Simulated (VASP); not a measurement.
# SrCd (Pm-3m) in VASP: a series of runs, part 2 of 2

VASP 6.6.1.

## Step 3: Relaxation of cell and atoms, r2SCAN

This run uses another cell than the first one, of 32.07 Å³/atom.

The input, POSCAR:

```
SrCd
1.0
    4.0030000000      0.0000000000      0.0000000000
    0.0000000000      4.0030000000      0.0000000000
    0.0000000000      0.0000000000      4.0030000000
Sr Cd
1 1
Direct
    0.5000000000      0.5000000000      0.5000000000
    0.0000000000      0.0000000000      0.0000000000
```

The input, INCAR.step1:

```
PREC = Accurate
ENCUT = 600
ISMEAR = -1
SIGMA = 0.1
LREAL = False
LASPH = True
NELM = 80
GGA = PE
ALGO = Normal
EDIFF = 1E-4
LWAVE = True
LCHARG = False
```

The input, INCAR.step2:

```
PREC = Accurate
ENCUT = 600
EDIFF = 1E-6
ISMEAR = -1
SIGMA = 0.1
LREAL = False
LASPH = True
NELM = 80
ALGO = Normal
ISIF = 3
LWAVE = False
LCHARG = False
METAGGA = R2SCAN
LMIXTAU = True
IBRION = 2
NSW = 60
EDIFFG = -0.01
ISTART = 1
```

The input, KPOINTS:

```
regular mesh
0
Gamma
  5 5 5
```

Potentials or basis: VASP PAW PBE potentials, release 64 (Sr_sv, Cd).

Command:

```console
cat potpaw_PBE.64/Sr_sv/POTCAR potpaw_PBE.64/Cd/POTCAR > POTCAR
cp INCAR.step1 INCAR
mpirun -np 1 vasp_std > vasp.out
cp INCAR.step2 INCAR
mpirun -np 1 vasp_std > vasp.out
```

OUTCAR:

```text
PREC = Accurate
   ENCUT = 600
   EDIFF = 1E-6
   ISMEAR = -1
   LREAL = False
   LASPH = True
   NELM = 80
   ISIF = 3
   METAGGA = R2SCAN
   IBRION = 2
   NSW = 60
   EDIFFG = -0.01
   ISTART = 1

 ion  position               nearest neighbor table
   1  0.500  0.500  0.500-   2 3.47   2 3.47   2 3.47   2 3.47   2 3.47   2 3.47   2 3.47   2 3.47

   2  0.000  0.000  0.000-   1 3.47   1 3.47   1 3.47   1 3.47   1 3.47   1 3.47   1 3.47   1 3.47

  LATTYP: Found a simple cubic cell.
 ALAT       =     4.0030000000

  Lattice vectors:

 A1 = (   4.0030000000,   0.0000000000,   0.0000000000)
 A2 = (   0.0000000000,   4.0030000000,   0.0000000000)
 A3 = (   0.0000000000,   0.0000000000,   4.0030000000)

Analysis of symmetry for initial positions (statically):
=====================================================================
 Subroutine PRICEL returns:
 Original cell was already a primitive cell.

 Routine SETGRP: Setting up the symmetry group for a
 simple cubic supercell.

 Subroutine GETGRP returns: Found 48 space group operations
 (whereof 48 operations were pure point group operations)
 out of a pool of 48 trial point group operations.

[... 141 lines left out ...]

 Free energy of the ion-electron system (eV)
  ---------------------------------------------------
  ext. energy  EPLUGINS =         0.00000000
  ---------------------------------------------------
  free energy    TOTEN  =       -35.96623569 eV

  energy without entropy =      -35.92164544  energy(sigma->0) =      -35.94394056

------------------------ aborting loop because EDIFF is reached ----------------------------------------

  FORCE on cell =-STRESS in cart. coord.  units (eV):
  Direction    XX          YY          ZZ          XY          YZ          ZX
  --------------------------------------------------------------------------------------
  -------------------------------------------------------------------------------------
  Total        0.2375073      0.2375073      0.2375073     -0.0000000      0.0000000      0.0000000
  in kB        5.9324039      5.9324039      5.9324039     -0.0000000      0.0000000      0.0000000
  external PRESSURE =       5.9324039 kB  Pullay stress =       0.0000000 kB
[... 59 lines left out ...]
--------------------------------------- Ionic step        3  -------------------------------------------

 number of electron      21.9999999 magnetization

 Free energy of the ion-electron system (eV)
  ---------------------------------------------------
  ext. energy  EPLUGINS =         0.00000000
  ---------------------------------------------------
  free energy    TOTEN  =       -35.96864345 eV

  energy without entropy =      -35.92223088  energy(sigma->0) =      -35.94543717

 E-fermi :   2.0923     XC(G=0):  -9.6275

 val. band max:        1.9804902495   @ k =   0.4000   0.4000   0.2000
 cond. band min:       2.1979215936   @ k =   0.4000   0.4000   0.0000
 fundamental gap:      0.2174313441
 Fermi energy:         2.0922921396

 k-point     1 :       0.0000    0.0000    0.0000
  band No.  band energies     occupation
      1     -35.0985      2.00000
      2     -16.4208      2.00000
      3     -16.4208      2.00000
      4     -16.4208      2.00000
      5      -6.8260      2.00000
      6      -6.8260      2.00000
      7      -6.6712      2.00000
      8      -6.6712      2.00000
      9      -6.6712      2.00000
     10      -3.8393      2.00000
     11       3.8078      0.00000
     12       3.8078      0.00000
     13       6.3524      0.00000
     14       6.3524      0.00000
[... 190 lines left out ...]
  FREE ENERGIE OF THE ION-ELECTRON SYSTEM (eV)
  ---------------------------------------------------
  free  energy   TOTEN  =       -35.9686434504 eV

  energy  without entropy=      -35.9222308810  energy(sigma->0) =      -35.94543717

 reached required accuracy - stopping structural energy minimisation
```

OSZICAR.step1:

```text
N       E                     dE             d eps       ncg     rms          rms(c)
DAV:   1     0.138633578435E+03    0.13863E+03   -0.12464E+04   324   0.150E+03
DAV:   2     0.290821531928E+01   -0.13573E+03   -0.13256E+03   335   0.332E+02
DAV:   3    -0.308826871082E+01   -0.59965E+01   -0.59695E+01   482   0.631E+01
DAV:   4    -0.322836199445E+01   -0.14009E+00   -0.14008E+00   366   0.590E+00
DAV:   5    -0.323046132173E+01   -0.20993E-02   -0.20992E-02   453   0.595E-01    0.167E+01
DAV:   6    -0.310829914312E+01    0.12216E+00   -0.49081E-01   356   0.635E+00    0.880E+00
DAV:   7    -0.310691554195E+01    0.13836E-02   -0.52084E-02   335   0.191E+00    0.153E+00
DAV:   8    -0.310676972665E+01    0.14582E-03   -0.69087E-03   448   0.873E-01    0.201E-01
DAV:   9    -0.310683888736E+01   -0.69161E-04   -0.59744E-04   350   0.181E-01
   1 F= -.31068389E+01 E0= -.30857853E+01  d E =-.421071E-01
```

Run time: 68 s. Hardware: 1 thread of AMD EPYC 9R45 (Zen 5), shared host; peak memory 0.17 GiB.

Results:

* Free energy: -35.9686 eV
* Relaxed volume: 32.76 Å³/atom
* Relaxed cell: a = 4.031 Å, b = 4.031 Å, c = 4.031 Å, α = 90.00°, β = 90.00°, γ = 90.00°
* Space group after relaxing (to 0.1 Å): Pm-3m (No. 221)
* Energy gained by relaxing: 1.2 meV/atom
* Ionic steps: 3
* Pressure after relaxing: 0.0 GPa
* Band gap on the k mesh: zero (bands 11 and 12 overlap by 2.16 eV)

The path:
| step | energy change (eV) | largest force (eV/Å) | pressure (GPa) | volume (Å³) |
| --- | --- | --- | --- | --- |
| 1 | 0.0000 | 0.0000 | 0.59 | 64.14 |
| 2 | -0.0023 | 0.0000 | 0.10 | 65.25 |
| 3 | -0.0024 | 0.0000 | -0.01 | 65.52 |

Final structure:
```
Sr Cd
1.0
     4.03136    0.00000    0.00000
     0.00000    4.03136    0.00000
     0.00000    0.00000    4.03136
Sr Cd
1 1
Direct
  0.50000 0.50000 0.50000
  0.00000 0.00000 0.00000
```

Levels at points of the mesh, in eV from the Fermi level:
```csv
k point,band 8,band 9,band 10,band 11,band 12,band 13,band 14,band 15
"(0.00, 0.00, 0.00)",-8.76,-8.76,-5.93,1.72,1.72,4.26,4.26,4.26
```

Caveat: the PAW data sets were made with another functional, which shifts forces and pressure a little.

The gap in the log of VASP goes by the Fermi energy; the results here count the filled bands.